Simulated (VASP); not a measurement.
# CdAg (Pm-3m) in VASP: single point with PBEsol

Aim: the single point of CdAg with PBEsol.

Program: VASP 6.6.1. These are calculated values, not measurements. Logs are shortened: lines on timing, memory, paths and dates and some standing lists are left out, and cuts for length are marked.

## 1. Starting point

Symmetry: Pm-3m, No. 221, cubic system. The conventional cell has a = 3.343 Å, b = 3.343 Å, c = 3.343 Å, α = 90.00°, β = 90.00°, γ = 90.00°. Cd (site symmetry m-3m) is surrounded by 8 Ag at 2.89 Å. Ag (site symmetry m-3m) is surrounded by 8 Cd at 2.89 Å.

## 2. Single point, PBEsol

The input, INCAR:

```
SYSTEM = CdAg
ALGO     = Normal         ! electronic algorithm
EDIFF    = 1E-6           ! SCF threshold, eV
ENCUT    = 520            ! plane-wave cutoff, eV
GGA      = PS             ! functional
ISIF     = 2              ! what is computed and relaxed
ISMEAR   = 1              ! smearing method
LASPH    = .True.         ! aspherical terms in the spheres
LCHARG   = .False.        ! write CHGCAR
LREAL    = .False.        ! projectors in reciprocal space
LWAVE    = .False.        ! write WAVECAR
NBANDS   = 18             ! bands
NELM     = 80             ! most SCF steps
PREC     = Accurate       ! precision mode
SIGMA    = 0.2            ! smearing width, eV
```

The input, KPOINTS:

```
k-points
0
Gamma
  12 12 12
  0 0 0
```

The input, POSCAR:

```
CdAg
1.0
    3.3427502156      0.0000000000      0.0000000000
    0.0000000000      3.3427502156      0.0000000000
    0.0000000000      0.0000000000      3.3427502156
Cd Ag
1 1
Direct
    0.5000000000      0.5000000000      0.5000000000
    0.0000000000      0.0000000000      0.0000000000
```

Potentials or basis: VASP PAW PBE potentials, release 64 (Cd, Ag).

Command:

```
$ cat potpaw_PBE.64/Cd/POTCAR potpaw_PBE.64/Ag/POTCAR > POTCAR
$ mpirun -np 1 vasp_std > vasp.out
```

OUTCAR:

```text
SYSTEM = CdAg
   EDIFF = 1E-6
   ENCUT = 520
   GGA = PS
   ISIF = 2
   ISMEAR = 1
   LASPH = .True.
   LREAL = .False.
   NELM = 80
   PREC = Accurate

 ion  position               nearest neighbor table
   1  0.500  0.500  0.500-   2 2.89   2 2.89   2 2.89   2 2.89   2 2.89   2 2.89   2 2.89   2 2.89

   2  0.000  0.000  0.000-   1 2.89   1 2.89   1 2.89   1 2.89   1 2.89   1 2.89   1 2.89   1 2.89

  LATTYP: Found a simple cubic cell.
 ALAT       =     3.3427502156

  Lattice vectors:

 A1 = (   3.3427502156,   0.0000000000,   0.0000000000)
 A2 = (   0.0000000000,   3.3427502156,   0.0000000000)
 A3 = (   0.0000000000,   0.0000000000,   3.3427502156)

Analysis of symmetry for initial positions (statically):
=====================================================================
 Subroutine PRICEL returns:
 Original cell was already a primitive cell.

 Routine SETGRP: Setting up the symmetry group for a
 simple cubic supercell.

 Subroutine GETGRP returns: Found 48 space group operations
 (whereof 48 operations were pure point group operations)
 out of a pool of 48 trial point group operations.

The static configuration has the point symmetry O_h .

Analysis of symmetry for dynamics (positions and initial velocities):
=====================================================================
 Subroutine PRICEL returns:
 Original cell was already a primitive cell.

 Routine SETGRP: Setting up the symmetry group for a
 simple cubic supercell.

 Subroutine GETGRP returns: Found 48 space group operations
 (whereof 48 operations were pure point group operations)
 out of a pool of 48 trial point group operations.

The dynamic configuration has the point symmetry O_h .

 Subroutine INISYM returns: Found 48 space group operations
 (whereof 48 operations are pure point group operations),
 and found     1 'primitive' translations

----------------------------------------------------------------------------------------

                                     Primitive cell

  volume of cell :      37.3518

  direct lattice vectors                    reciprocal lattice vectors
     3.342750216  0.000000000  0.000000000     0.299154868  0.000000000  0.000000000
     0.000000000  3.342750216  0.000000000     0.000000000  0.299154868  0.000000000
     0.000000000  0.000000000  3.342750216     0.000000000  0.000000000  0.299154868

  length of vectors
     3.342750216  3.342750216  3.342750216     0.299154868  0.299154868  0.299154868

[... 75 lines left out ...]
   LNONCOLLINEAR =      F non collinear calculations
   LSORBIT =      F    spin-orbit coupling
   LASPH  =      T    aspherical Exc in radial PAW
   ENCUT  =  520.0 eV  38.22 Ry    6.18 a.u.   6.22  6.22  6.22*2*pi/ulx,y,z
   NELM   =     80;   NELMIN=  2; NELMDL= -5     # of ELM steps
   EDIFF  = 0.1E-05   stopping-criterion for ELM
   LREAL  =      F    real-space projection
   EDIFFG = 0.1E-04   stopping-criterion for IOM
   NSW    =      0    number of steps for IOM
   IBRION =     -1    ionic relax: 0-MD 1-quasi-New 2-CG
   NFREE  =      0    steps in history (QN), initial steepest desc. (CG)
   ISIF   =      2    stress and relaxation
   ISYM   =      2    0-nonsym 1-usesym 2-fastsym
   POTIM  = 0.5000    time-step for ionic-motion
   TEBEG  =    0.0;   TEEND  =   0.0 temperature during run
   PSTRESS=    0.0 pullay stress
   NELECT =      23.0000    total number of electrons
   NUPDOWN=      -1.0000    fix difference up-down
   EMIN   =  10.00;   EMAX   =-10.00  energy-range for DOS
   EFERMI =   0.00;   METHOD = LEGACY
   ISMEAR =     1;   SIGMA  =   0.20  broadening in eV -4-tet -1-fermi 0-gaus
   EFERMI_NEDOS =   21; number of points for ismear=-14 and -15
   IALGO  =     38    algorithm
   IMIX   =      4    mixing-type and parameters
     AMIX     =   0.40;   BMIX     =  1.00
     AMIX_MAG =   1.60;   BMIX_MAG =  1.00
  volume/ion in A,a.u.               =      18.68       126.03
  Fermi-wavevector in a.u.,A,eV,Ry     =   1.392773  2.631958 26.392789  1.939815
  Thomas-Fermi vector in A             =   2.516483
   LORBIT       =      0    0 simple, 1 ext, 2 COOP (PROOUT), +10 PAW based schemes
   GGA     = PS    functional components
   LHFCALC =     F    Hartree Fock is set to
   AEXX    =    0.0000 exact exchange contribution
   IVDW    =     0    specifies the selected vdW correction
   LEPSILON=     F    determine dielectric tensor
   LRPA    =     F    only Hartree local field effects (RPA)
 non-spin polarized calculation
 Methfessel and Paxton  Order N= 1 SIGMA  =   0.20
  energy-cutoff  :      520.00
  volume of cell :       37.35
 maximum number of plane-waves:      1024
 NGX is ok and might be reduce to    28
   NGX = 13   NGY = 13   NGZ = 13

 number of electron      22.9999993 magnetization

 Free energy of the ion-electron system (eV)
  ---------------------------------------------------
  ext. energy  EPLUGINS =         0.00000000
  ---------------------------------------------------
  free energy    TOTEN  =        -4.64479589 eV

  energy without entropy =       -4.64534465  energy(sigma->0) =       -4.64497881

 E-fermi :   5.4981     XC(G=0): -11.9588

 val. band max:        5.4810064776   @ k =   0.5000   0.4167   0.2500
 cond. band min:       5.5761094971   @ k =   0.3333   0.2500   0.0000
 fundamental gap:      0.0951030195
 Fermi energy:         5.4981271785

 k-point     1 :       0.0000    0.0000    0.0000
  band No.  band energies     occupation
      1      -3.7918      2.00000
      2      -3.7918      2.00000
      3      -3.2068      2.00000
      4      -3.0991      2.00000
      5      -3.0991      2.00000
      6      -3.0991      2.00000
[... 481 lines left out ...]
      5      -2.9149      2.00000
      6      -0.3338      2.00000
[... 10 lines left out ...]
     17      17.8537      0.00000
     18      18.2373      0.00000

 [... further k-points ...]
[... 5 lines left out ...]
  --------------------------------------------------------------------------------------
  -------------------------------------------------------------------------------------
  Total       -0.5346995     -0.5346995     -0.5346995      0.0000000      0.0000000      0.0000000
  in kB      -22.9355191    -22.9355191    -22.9355191      0.0000000      0.0000000      0.0000000
  external PRESSURE =     -22.9355191 kB  Pullay stress =       0.0000000 kB

 VOLUME and BASIS-vectors are now :
 -----------------------------------------------------------------------------
  energy-cutoff  :      520.00
  volume of cell :       37.35
      direct lattice vectors                 reciprocal lattice vectors
     3.342750216  0.000000000  0.000000000     0.299154868  0.000000000  0.000000000
     0.000000000  3.342750216  0.000000000     0.000000000  0.299154868  0.000000000
     0.000000000  0.000000000  3.342750216     0.000000000  0.000000000  0.299154868

 POSITION                                       TOTAL-FORCE (eV/Angst)
 -----------------------------------------------------------------------------------
      1.67138      1.67138      1.67138         0.000000      0.000000      0.000000
      0.00000      0.00000      0.00000         0.000000      0.000000      0.000000
 -----------------------------------------------------------------------------------
    total drift:                                0.000000      0.000000      0.000000

  FREE ENERGIE OF THE ION-ELECTRON SYSTEM (eV)
  ---------------------------------------------------
  free  energy   TOTEN  =        -4.6447958925 eV

  energy  without entropy=       -4.6453446469  energy(sigma->0) =       -4.64497881
```

OSZICAR:

```text
N       E                     dE             d eps       ncg     rms          rms(c)
DAV:   1     0.153103455599E+03    0.15310E+03   -0.11884E+04  3040   0.123E+03
DAV:   2    -0.189418751477E+01   -0.15500E+03   -0.14896E+03  3132   0.311E+02
DAV:   3    -0.508850107668E+01   -0.31943E+01   -0.31869E+01  3362   0.518E+01
DAV:   4    -0.509701080589E+01   -0.85097E-02   -0.85092E-02  3250   0.250E+00
DAV:   5    -0.509707246899E+01   -0.61663E-04   -0.61663E-04  3220   0.222E-01    0.646E+00
DAV:   6    -0.467546445832E+01    0.42161E+00   -0.14682E+00  3092   0.125E+01    0.414E+00
DAV:   7    -0.465181584100E+01    0.23649E-01   -0.38816E-02  3122   0.317E+00    0.259E+00
DAV:   8    -0.464498184194E+01    0.68340E-02   -0.84769E-03  3164   0.898E-01    0.423E-01
DAV:   9    -0.464478356448E+01    0.19828E-03   -0.10758E-03  3148   0.451E-01    0.938E-02
DAV:  10    -0.464479700898E+01   -0.13445E-04   -0.55374E-05  3256   0.973E-02    0.256E-02
DAV:  11    -0.464479578410E+01    0.12249E-05   -0.13318E-05  3178   0.600E-02    0.305E-03
DAV:  12    -0.464479589251E+01   -0.10841E-06   -0.40230E-07  1602   0.654E-03
   1 F= -.46447959E+01 E0= -.46449788E+01  d E =0.548754E-03
```

stdout:

```text
POSCAR found type information on POSCAR CdAg
 POSCAR found :  2 types and       2 ions
 scaLAPACK will be used
 -----------------------------------------------------------------------------
|                                                                             |
|                                                                             |
|     You enforced a specific xc type in the INCAR file but a different       |
|     I HOPE YOU KNOW WHAT YOU ARE DOING!                                     |
|                                                                             |
 -----------------------------------------------------------------------------

 LDA part: xc-table for (Slater+PW92), standard interpolation
 POSCAR, INCAR and KPOINTS ok, starting setup
 FFT: planning ... GRIDC
 FFT: planning ... GRID_SOFT
 FFT: planning ... GRID
 WAVECAR not read
 entering main loop
```

Run time: 25 s. Hardware: 1 thread of Intel Xeon Platinum 8488C (Sapphire Rapids), shared host; peak memory 0.19 GiB.

Results:

- Free energy: -4.6448 eV
- Pressure: -2.3 GPa
- Band gap on the k mesh: none (metal or under the smearing width)

Caveat: the PAW data sets were made with another functional, which shifts forces and pressure a little.
